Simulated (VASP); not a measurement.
# CsCdCl3 (P4/mmm) in VASP: further runs

The runs below take CsCdCl3 through single point, with r2SCAN.

Everything below comes from runs of VASP 6.6.1. Logs are shortened: lines on timing, memory, paths and dates and some standing lists are left out, and cuts for length are marked.

### 1 The cell of the first run

Symmetry: P4/mmm, No. 123, tetragonal system. Conventional cell: a = 5.200 Å, b = 5.200 Å, c = 4.784 Å, α = 90.00°, β = 90.00°, γ = 90.00°. Cs (site symmetry 4/mmm) has 12 Cl at 3.53 to 3.68 Å and 8 Cd at 4.39 Å within 4.6 Å. Within 3.2 Å of Cd (site symmetry 4/mmm) lie 6 Cl at 2.39 to 2.60 Å. Within 3.7 Å of Cl (site symmetry mmm) lie 2 Cd at 2.60 Å and 4 Cs at 3.53 Å and 8 Cl at 3.53 to 3.68 Å. Within 3.2 Å of Cl (site symmetry 4/mmm) lie 2 Cd at 2.39 Å.

### 2 Single point, r2SCAN (strain +0.000 along x and y, -0.080 along z)

File POSCAR:

```
CsCdCl3
1.0
    5.2000000000      0.0000000000      0.0000000000
    0.0000000000      5.2000000000      0.0000000000
    0.0000000000      0.0000000000      4.7840000000
Cs Cd Cl
1 1 3
Direct
    0.0000000000      0.0000000000      0.0000000000
    0.5000000000      0.5000000000      0.5000000000
    0.0000000000      0.5000000000      0.5000000000
    0.5000000000      0.0000000000      0.5000000000
    0.5000000000      0.5000000000      0.0000000000
```

File INCAR.step1:

```
  PREC = Accurate
  ENCUT = 520
  ISMEAR = 0
  SIGMA = 0.05
  LREAL = False
  LASPH = True
  NELM = 100
  NBANDS = 29
  GGA = PE
  ALGO = Normal
  EDIFF = 1E-4
  LWAVE = True
  LCHARG = False
```

File INCAR.step2:

```
  PREC = Accurate
  ENCUT = 520
  EDIFF = 1E-6
  ISMEAR = 0
  SIGMA = 0.05
  LREAL = False
  LASPH = True
  NELM = 100
  ALGO = Normal
  ISIF = 2
  LWAVE = False
  LCHARG = True
  METAGGA = R2SCAN
  LMIXTAU = True
  LELF = True
  LVHAR = True
  NBANDS = 29
  ISTART = 1
```

File KPOINTS:

```
regular mesh
0
Gamma
  6 6 6
```

Potentials or basis: VASP PAW PBE potentials, release 64 (Cs_sv, Cd, Cl).

Started as:

```sh
$ cat potpaw_PBE.64/Cs_sv/POTCAR potpaw_PBE.64/Cd/POTCAR potpaw_PBE.64/Cl/POTCAR > POTCAR
$ cp INCAR.step1 INCAR
$ mpirun -np 1 vasp_std > vasp.out
$ cp INCAR.step2 INCAR
$ mpirun -np 1 vasp_std > vasp.out
```

OUTCAR:

```text
PREC = Accurate
   ENCUT = 520
   EDIFF = 1E-6
   ISMEAR = 0
   LREAL = False
   LASPH = True
   NELM = 100
   ISIF = 2
   METAGGA = R2SCAN
   ISTART = 1

 ion  position               nearest neighbor table
   1  0.000  0.000  0.000-
   2  0.500  0.500  0.500-   5 2.39   5 2.39   3 2.60   4 2.60   4 2.60   3 2.60
   3  0.000  0.500  0.500-   2 2.60   2 2.60
   4  0.500  0.000  0.500-   2 2.60   2 2.60
   5  0.500  0.500  0.000-   2 2.39   2 2.39

  LATTYP: Found a simple tetragonal cell.
 ALAT       =     5.2000000000
 C/A-ratio  =     0.9200000000

  Lattice vectors:

 A1 = (   5.2000000000,   0.0000000000,   0.0000000000)
 A2 = (   0.0000000000,   5.2000000000,   0.0000000000)
 A3 = (   0.0000000000,   0.0000000000,   4.7840000000)

Analysis of symmetry for initial positions (statically):
=====================================================================
 Subroutine PRICEL returns:
 Original cell was already a primitive cell.

 Routine SETGRP: Setting up the symmetry group for a
 simple tetragonal supercell.

 Subroutine GETGRP returns: Found 16 space group operations
 (whereof 16 operations were pure point group operations)
 out of a pool of 16 trial point group operations.

The static configuration has the point symmetry D_4h.

Analysis of symmetry for dynamics (positions and initial velocities):
=====================================================================
 Subroutine PRICEL returns:
 Original cell was already a primitive cell.

 Routine SETGRP: Setting up the symmetry group for a
 simple tetragonal supercell.

 Subroutine GETGRP returns: Found 16 space group operations
 (whereof 16 operations were pure point group operations)
 out of a pool of 16 trial point group operations.

The dynamic configuration has the point symmetry D_4h.

 Subroutine INISYM returns: Found 16 space group operations
 (whereof 16 operations are pure point group operations),
 and found     1 'primitive' translations

----------------------------------------------------------------------------------------

                                     Primitive cell

  volume of cell :     129.3594

  direct lattice vectors                    reciprocal lattice vectors
     5.200000000  0.000000000  0.000000000     0.192307692  0.000000000  0.000000000
     0.000000000  5.200000000  0.000000000     0.000000000  0.192307692  0.000000000
     0.000000000  0.000000000  4.784000000     0.000000000  0.000000000  0.209030100

  length of vectors
     5.200000000  5.200000000  4.784000000     0.192307692  0.192307692  0.209030100

  position of ions in fractional coordinates (direct lattice)
     0.000000000  0.000000000  0.000000000
     0.500000000  0.500000000  0.500000000
     0.000000000  0.500000000  0.500000000
     0.500000000  0.000000000  0.500000000
     0.500000000  0.500000000  0.000000000

  ion indices of the primitive-cell ions
   primitive index   ion index
                 1           1
                 2           2
                 3           3
                 4           4
                 5           5

----------------------------------------------------------------------------------------

 KPOINTS: regular mesh

Automatic generation of k-mesh.
 Grid dimensions read from file:
 generate k-points for:    6    6    6

 Generating k-lattice:

  Cartesian coordinates                     Fractional coordinates (reciprocal lattice)
     0.032051282  0.000000000  0.000000000     0.166666667  0.000000000  0.000000000
     0.000000000  0.032051282  0.000000000     0.000000000  0.166666667  0.000000000
     0.000000000  0.000000000  0.034838350     0.000000000  0.000000000  0.166666667

  Length of vectors
     0.032051282  0.032051282  0.034838350

  Shift w.r.t. Gamma in fractional coordinates (k-lattice)
     0.000000000  0.000000000  0.000000000

 Subroutine IBZKPT returns following result:
 ===========================================

 Found     40 irreducible k-points:

 Following reciprocal coordinates:
            Coordinates               Weight
  0.000000  0.000000  0.000000      1.000000
  0.166667  0.000000  0.000000      4.000000
  0.333333  0.000000  0.000000      4.000000
  0.500000  0.000000  0.000000      2.000000
  0.166667  0.166667  0.000000      4.000000
  0.333333  0.166667  0.000000      8.000000
[... 16 lines left out ...]
  0.333333  0.000000  0.333333      8.000000
  0.500000  0.000000  0.333333      4.000000
 [... further k-points ...]
   k-points           NKPTS =     40   k-points in BZ     NKDIM =     40   number of bands    NBANDS=     29
   number of dos      NEDOS =    301   number of ions     NIONS =      5
   total plane-waves  NPLWV =  57600
   dimension x,y,z NGX =    40 NGY =   40 NGZ =   36
   dimension x,y,z NGXF=    80 NGYF=   80 NGZF=   72
   ions per type =               1   1   3
   NGX,Y,Z   is equivalent  to a cutoff of  12.79, 12.79, 12.51 a.u.
   NGXF,Y,Z  is equivalent  to a cutoff of  25.58, 25.58, 25.02 a.u.
 SYSTEM =  unknown system
   PREC   = accura    normal or accurate (medium, high low for compatibility)
   ISTART =      1    job   : 0-new  1-cont  2-samecut
   ICHARG =      0    charge: 1-file 2-atom 10-const
   ISPIN  =      1    spin polarized calculation?
   LNONCOLLINEAR =      F non collinear calculations
   LSORBIT =      F    spin-orbit coupling
   LASPH  =      T    aspherical Exc in radial PAW
   ENCUT  =  520.0 eV  38.22 Ry    6.18 a.u.   9.67  9.67  8.90*2*pi/ulx,y,z
   NELM   =    100;   NELMIN=  2; NELMDL=  0     # of ELM steps
   EDIFF  = 0.1E-05   stopping-criterion for ELM
   LREAL  =      F    real-space projection
   EDIFFG = 0.1E-04   stopping-criterion for IOM
   NSW    =      0    number of steps for IOM
   IBRION =     -1    ionic relax: 0-MD 1-quasi-New 2-CG
   NFREE  =      0    steps in history (QN), initial steepest desc. (CG)
   ISIF   =      2    stress and relaxation
   ISYM   =      2    0-nonsym 1-usesym 2-fastsym
   POTIM  = 0.5000    time-step for ionic-motion
   TEBEG  =    0.0;   TEEND  =   0.0 temperature during run
   PSTRESS=    0.0 pullay stress
   NELECT =      42.0000    total number of electrons
   NUPDOWN=      -1.0000    fix difference up-down
   EMIN   =  10.00;   EMAX   =-10.00  energy-range for DOS
   EFERMI =   0.00;   METHOD = LEGACY
   ISMEAR =     0;   SIGMA  =   0.05  broadening in eV -4-tet -1-fermi 0-gaus
   EFERMI_NEDOS =   21; number of points for ismear=-14 and -15
   IALGO  =     38    algorithm
   IMIX   =      4    mixing-type and parameters
     AMIX     =   0.40;   BMIX     =  1.00
     AMIX_MAG =   1.60;   BMIX_MAG =  1.00
  volume/ion in A,a.u.               =      25.87       174.59
  Fermi-wavevector in a.u.,A,eV,Ry     =   1.125189  2.126298 17.225646  1.266049
  Thomas-Fermi vector in A             =   2.261864
   LORBIT       =      0    0 simple, 1 ext, 2 COOP (PROOUT), +10 PAW based schemes
   METAGGA = R2SCAN    functional components
   LHFCALC =     F    Hartree Fock is set to
   AEXX    =    0.0000 exact exchange contribution
   IVDW    =     0    specifies the selected vdW correction
   LEPSILON=     F    determine dielectric tensor
   LRPA    =     F    only Hartree local field effects (RPA)
 non-spin polarized calculation
 Gauss-broadening in eV      SIGMA  =   0.05
  energy-cutoff  :      520.00
  volume of cell :      129.36
 maximum number of plane-waves:      3512
 NGX is ok and might be reduce to    40
   NGX = 19   NGY = 19   NGZ = 17

 number of electron      41.9999999 magnetization

 Free energy of the ion-electron system (eV)
  ---------------------------------------------------
  ext. energy  EPLUGINS =         0.00000000
  ---------------------------------------------------
  free energy    TOTEN  =       -71.68578647 eV

  energy without entropy =      -71.68578647  energy(sigma->0) =      -71.68578647

 E-fermi :   0.9948     XC(G=0):  -9.5957

 val. band max:        0.7534163180   @ k =   0.5000   0.5000   0.5000
 cond. band min:       3.2240655661   @ k =   0.0000   0.0000   0.0000
 fundamental gap:      2.4706492481
 Fermi energy:         0.9947564993

 k-point     1 :       0.0000    0.0000    0.0000
  band No.  band energies     occupation
      1     -19.0989      2.00000
      2     -14.4575      2.00000
      3     -13.5796      2.00000
      4     -13.3874      2.00000
      5      -6.3659      2.00000
      6      -6.3659      2.00000
[... 21 lines left out ...]
     28       8.4587      0.00000
     29      12.3189      0.00000

 k-point     2 :       0.1667    0.0000    0.0000
  band No.  band energies     occupation
      1     -19.0951      2.00000
      2     -14.4467      2.00000
      3     -13.5652      2.00000
      4     -13.3984      2.00000
      5      -6.3836      2.00000
      6      -6.3657      2.00000
[... 21 lines left out ...]
     28       8.7896      0.00000
     29      11.8580      0.00000

 k-point     3 :       0.3333    0.0000    0.0000
  band No.  band energies     occupation
      1     -19.0874      2.00000
      2     -14.4262      2.00000
      3     -13.5316      2.00000
      4     -13.4226      2.00000
      5      -6.6251      2.00000
      6      -6.4163      2.00000
[... 21 lines left out ...]
     28       9.6550      0.00000
     29      10.9525      0.00000

 k-point     4 :       0.5000    0.0000    0.0000
  band No.  band energies     occupation
      1     -19.0836      2.00000
      2     -14.4166      2.00000
      3     -13.5099      2.00000
      4     -13.4382      2.00000
      5      -6.7921      2.00000
      6      -6.4314      2.00000
[... 597 lines left out ...]
     28       9.8945      0.00000
     29      10.6459      0.00000

 k-point    23 :       0.3333    0.0000    0.3333
  band No.  band energies     occupation
      1     -19.0706      2.00000
      2     -14.1518      2.00000
      3     -13.6040      2.00000
      4     -13.4180      2.00000
      5      -7.1981      2.00000
      6      -6.5176      2.00000
[... 21 lines left out ...]
     28       9.7701      0.00000
     29      10.2596      0.00000

 k-point    24 :       0.5000    0.0000    0.3333
  band No.  band energies     occupation
      1     -19.0679      2.00000
      2     -14.1465      2.00000
      3     -13.5464      2.00000
      4     -13.4528      2.00000
      5      -7.2183      2.00000
      6      -6.6216      2.00000
[... 21 lines left out ...]
     28       9.8595      0.00000
     29      10.1066      0.00000

 [... further k-points ...]

------------------------ aborting loop because EDIFF is reached ----------------------------------------

  FORCE on cell =-STRESS in cart. coord.  units (eV):
  Direction    XX          YY          ZZ          XY          YZ          ZX
  --------------------------------------------------------------------------------------
  -------------------------------------------------------------------------------------
  Total        3.3219279      3.3219279      8.7334007      0.0000000      0.0000000      0.0000000
  in kB       41.1436599     41.1436599    108.1673297      0.0000000      0.0000000      0.0000000
  external PRESSURE =      63.4848832 kB  Pullay stress =       0.0000000 kB

 VOLUME and BASIS-vectors are now :
 -----------------------------------------------------------------------------
  energy-cutoff  :      520.00
  volume of cell :      129.36
      direct lattice vectors                 reciprocal lattice vectors
     5.200000000  0.000000000  0.000000000     0.192307692  0.000000000  0.000000000
     0.000000000  5.200000000  0.000000000     0.000000000  0.192307692  0.000000000
     0.000000000  0.000000000  4.784000000     0.000000000  0.000000000  0.209030100

 POSITION                                       TOTAL-FORCE (eV/Angst)
 -----------------------------------------------------------------------------------
      0.00000      0.00000      0.00000         0.000000      0.000000      0.000000
      2.60000      2.60000      2.39200         0.000000      0.000000      0.000000
      0.00000      2.60000      2.39200         0.000000      0.000000      0.000000
      2.60000      0.00000      2.39200         0.000000      0.000000      0.000000
      2.60000      2.60000      0.00000         0.000000      0.000000      0.000000
 -----------------------------------------------------------------------------------
    total drift:                                0.000000      0.000000     -0.000000

  FREE ENERGIE OF THE ION-ELECTRON SYSTEM (eV)
  ---------------------------------------------------
  free  energy   TOTEN  =       -71.6857864656 eV

  energy  without entropy=      -71.6857864656  energy(sigma->0) =      -71.68578647
```

Wall time 4.3 min (1 thread of Intel Xeon 6975P-C (Granite Rapids), shared host); peak memory 0.33 GiB.

Results:

```yaml
Free_energy: -71.6858 eV
Pressure: 6.3 GPa
Band_gap_on_the_k_mesh: 2.47 eV (least direct gap 3.53 eV)
```

Caveat: the cell differs from its parent crystal (strain +0.000 along x and y, -0.080 along z); the stress differs along the axes, from 4 to 11 GPa; the PAW data sets were made with another functional, which shifts forces and pressure a little; spin-orbit coupling is left out, which moves the levels of the heavy elements. A k mesh can miss the band edges.

### 3 Single point, r2SCAN (strain +0.000 along x and y, +0.080 along z)

POSCAR, as its differences from that of step 2:

```diff
@@ -4,3 +4,3 @@
     0.0000000000      5.2000000000      0.0000000000
-    0.0000000000      0.0000000000      4.7840000000
+    0.0000000000      0.0000000000      5.6160000000
 Cs Cd Cl
```

File INCAR.step1:

```
  PREC = Accurate
  ENCUT = 520
  ISMEAR = 0
  SIGMA = 0.05
  LREAL = F
  LASPH = T
  NELM = 60
  NBANDS = 29
  GGA = PE
  ALGO = Normal
  EDIFF = 1E-4
  LWAVE = T
  LCHARG = F
```

File INCAR.step2:

```
  PREC = Accurate
  ENCUT = 520
  EDIFF = 1E-7
  ISMEAR = 0
  SIGMA = 0.05
  LREAL = F
  LASPH = T
  NELM = 60
  ALGO = Normal
  ISIF = 2
  LWAVE = F
  LCHARG = F
  METAGGA = R2SCAN
  LMIXTAU = T
  NBANDS = 29
  ISTART = 1
```

KPOINTS is that of step 2.

Potentials or basis: VASP PAW PBE potentials, release 64 (Cs_sv, Cd, Cl).

Started as:

```sh
$ cat potpaw_PBE.64/Cs_sv/POTCAR potpaw_PBE.64/Cd/POTCAR potpaw_PBE.64/Cl/POTCAR > POTCAR
$ cp INCAR.step1 INCAR
$ mpirun -np 1 vasp_std > vasp.out
$ cp INCAR.step2 INCAR
$ mpirun -np 1 vasp_std > vasp.out
```

It took 14 min on 1 thread of Intel Xeon 8259CL, shared host; peak memory 0.39 GiB.

It converged, with:

```
Free energy            : -72.0176 eV
Pressure               : -1.0 GPa
Band gap on the k mesh : 2.27 eV (least direct gap 2.76 eV)
```

Stress tensor (GPa, compression positive):
```
-0.18  0.00  0.00
 0.00 -0.18  0.00
 0.00  0.00 -2.65
```

Levels at points of the mesh, in eV from the valence-band top:
```
           k point  band 19  band 20  band 21  band 22  band 23  band 24
(0.00, 0.00, 0.00)    -0.51    -0.48    -0.48     2.27     6.56     6.72
(0.50, 0.00, 0.00)    -0.89    -0.71    -0.68     4.91     7.79     8.20
(0.50, 0.50, 0.00)    -0.69    -0.22     0.00     6.73     7.97     7.97
(0.00, 0.00, 0.50)    -0.76    -0.62    -0.62     4.16     7.59     7.65
(0.50, 0.00, 0.50)    -0.82    -0.28    -0.19     6.21     7.49     8.20
(0.50, 0.50, 0.50)    -0.22    -0.21     0.00     6.28     6.70     6.70
```

Caveat: the cell differs from its parent crystal (strain +0.000 along x and y, +0.080 along z); the PAW data sets were made with another functional, which shifts forces and pressure a little; spin-orbit coupling is left out, which moves the levels of the heavy elements.

### 4 Single point, r2SCAN (strain +0.080 along x and y, -0.040 along z)

POSCAR, as its differences from that of step 3:

```diff
@@ -2,5 +2,5 @@
 1.0
-    5.2000000000      0.0000000000      0.0000000000
-    0.0000000000      5.2000000000      0.0000000000
-    0.0000000000      0.0000000000      5.6160000000
+    5.6160000000      0.0000000000      0.0000000000
+    0.0000000000      5.6160000000      0.0000000000
+    0.0000000000      0.0000000000      4.9920000000
 Cs Cd Cl
```

File INCAR.step1:

```
PREC = Accurate
ENCUT = 520
ISMEAR = 0
SIGMA = 0.05
LREAL = F
LASPH = T
NELM = 60
NBANDS = 29
GGA = PE
ALGO = Normal
EDIFF = 1E-4
LWAVE = T
LCHARG = F
```

File INCAR.step2:

```
PREC = Accurate
ENCUT = 520
EDIFF = 1E-6
ISMEAR = 0
SIGMA = 0.05
LREAL = F
LASPH = T
NELM = 60
ALGO = Normal
ISIF = 2
LWAVE = F
LCHARG = F
METAGGA = R2SCAN
LMIXTAU = T
NBANDS = 29
ISTART = 1
```

KPOINTS is that of step 3.

Started as:

```sh
$ cat potpaw_PBE.64/Cs_sv/POTCAR potpaw_PBE.64/Cd/POTCAR potpaw_PBE.64/Cl/POTCAR > POTCAR
$ cp INCAR.step1 INCAR
$ mpirun -np 1 vasp_std > vasp.out
$ cp INCAR.step2 INCAR
$ mpirun -np 1 vasp_std > vasp.out
```

It took 17 min on 1 thread of Intel Xeon 8259CL, shared host; peak memory 0.39 GiB.

The run converged. Its results:

```
Free energy            : -71.8713 eV
Pressure               : -1.6 GPa
Band gap on the k mesh : 2.22 eV (least direct gap 2.61 eV)
```

Stress tensor (GPa, compression positive):
```
-3.00  0.00  0.00
 0.00 -3.00  0.00
 0.00  0.00  1.13
```

Levels at points of the mesh, in eV from the valence-band top:
| k point | band 19 | band 20 | band 21 | band 22 | band 23 | band 24 |
| --- | --- | --- | --- | --- | --- | --- |
| (0.00, 0.00, 0.00) | -0.40 | -0.40 | -0.39 | 2.22 | 6.52 | 6.77 |
| (0.50, 0.00, 0.00) | -0.59 | -0.54 | -0.53 | 4.13 | 7.46 | 7.82 |
| (0.50, 0.50, 0.00) | -0.64 | -0.24 | -0.21 | 5.54 | 7.71 | 7.71 |
| (0.00, 0.00, 0.50) | -0.76 | -0.57 | -0.57 | 5.32 | 7.97 | 8.52 |
| (0.50, 0.00, 0.50) | -0.66 | -0.20 | -0.08 | 6.53 | 7.28 | 8.43 |
| (0.50, 0.50, 0.50) | -0.15 | -0.15 | 0.00 | 6.32 | 6.32 | 6.92 |

Caveat: the cell differs from its parent crystal (strain +0.080 along x and y, -0.040 along z); the PAW data sets were made with another functional, which shifts forces and pressure a little; spin-orbit coupling is left out, which moves the levels of the heavy elements.

### 5 The runs side by side

```csv
cell,gap on the mesh (eV),pressure (GPa)
"a = 5.200, b = 5.200, c = 4.784 Å, 5 atoms",2.47,6.3
"a = 5.200, b = 5.200, c = 5.616 Å, 5 atoms",2.27,-1.0
"a = 5.616, b = 5.616, c = 4.992 Å, 5 atoms",2.22,-1.6
```

Alike in all rows: task single point; level r2SCAN; potentials or basis VASP PAW PBE potentials, release 64 (Cs_sv, Cd, Cl); no spin polarisation; k mesh 6 × 6 × 6; cutoff (eV) 520; smearing gaussian 0.05 eV.

Caveats: the PAW data sets were made with another functional, which shifts forces and pressure a little; spin-orbit coupling is left out, which moves the levels of the heavy elements; the stress differs along the axes, from 4 to 11 GPa (at least some runs).

Total energies depend on the potentials used, so only differences within one code and one set of settings carry meaning.
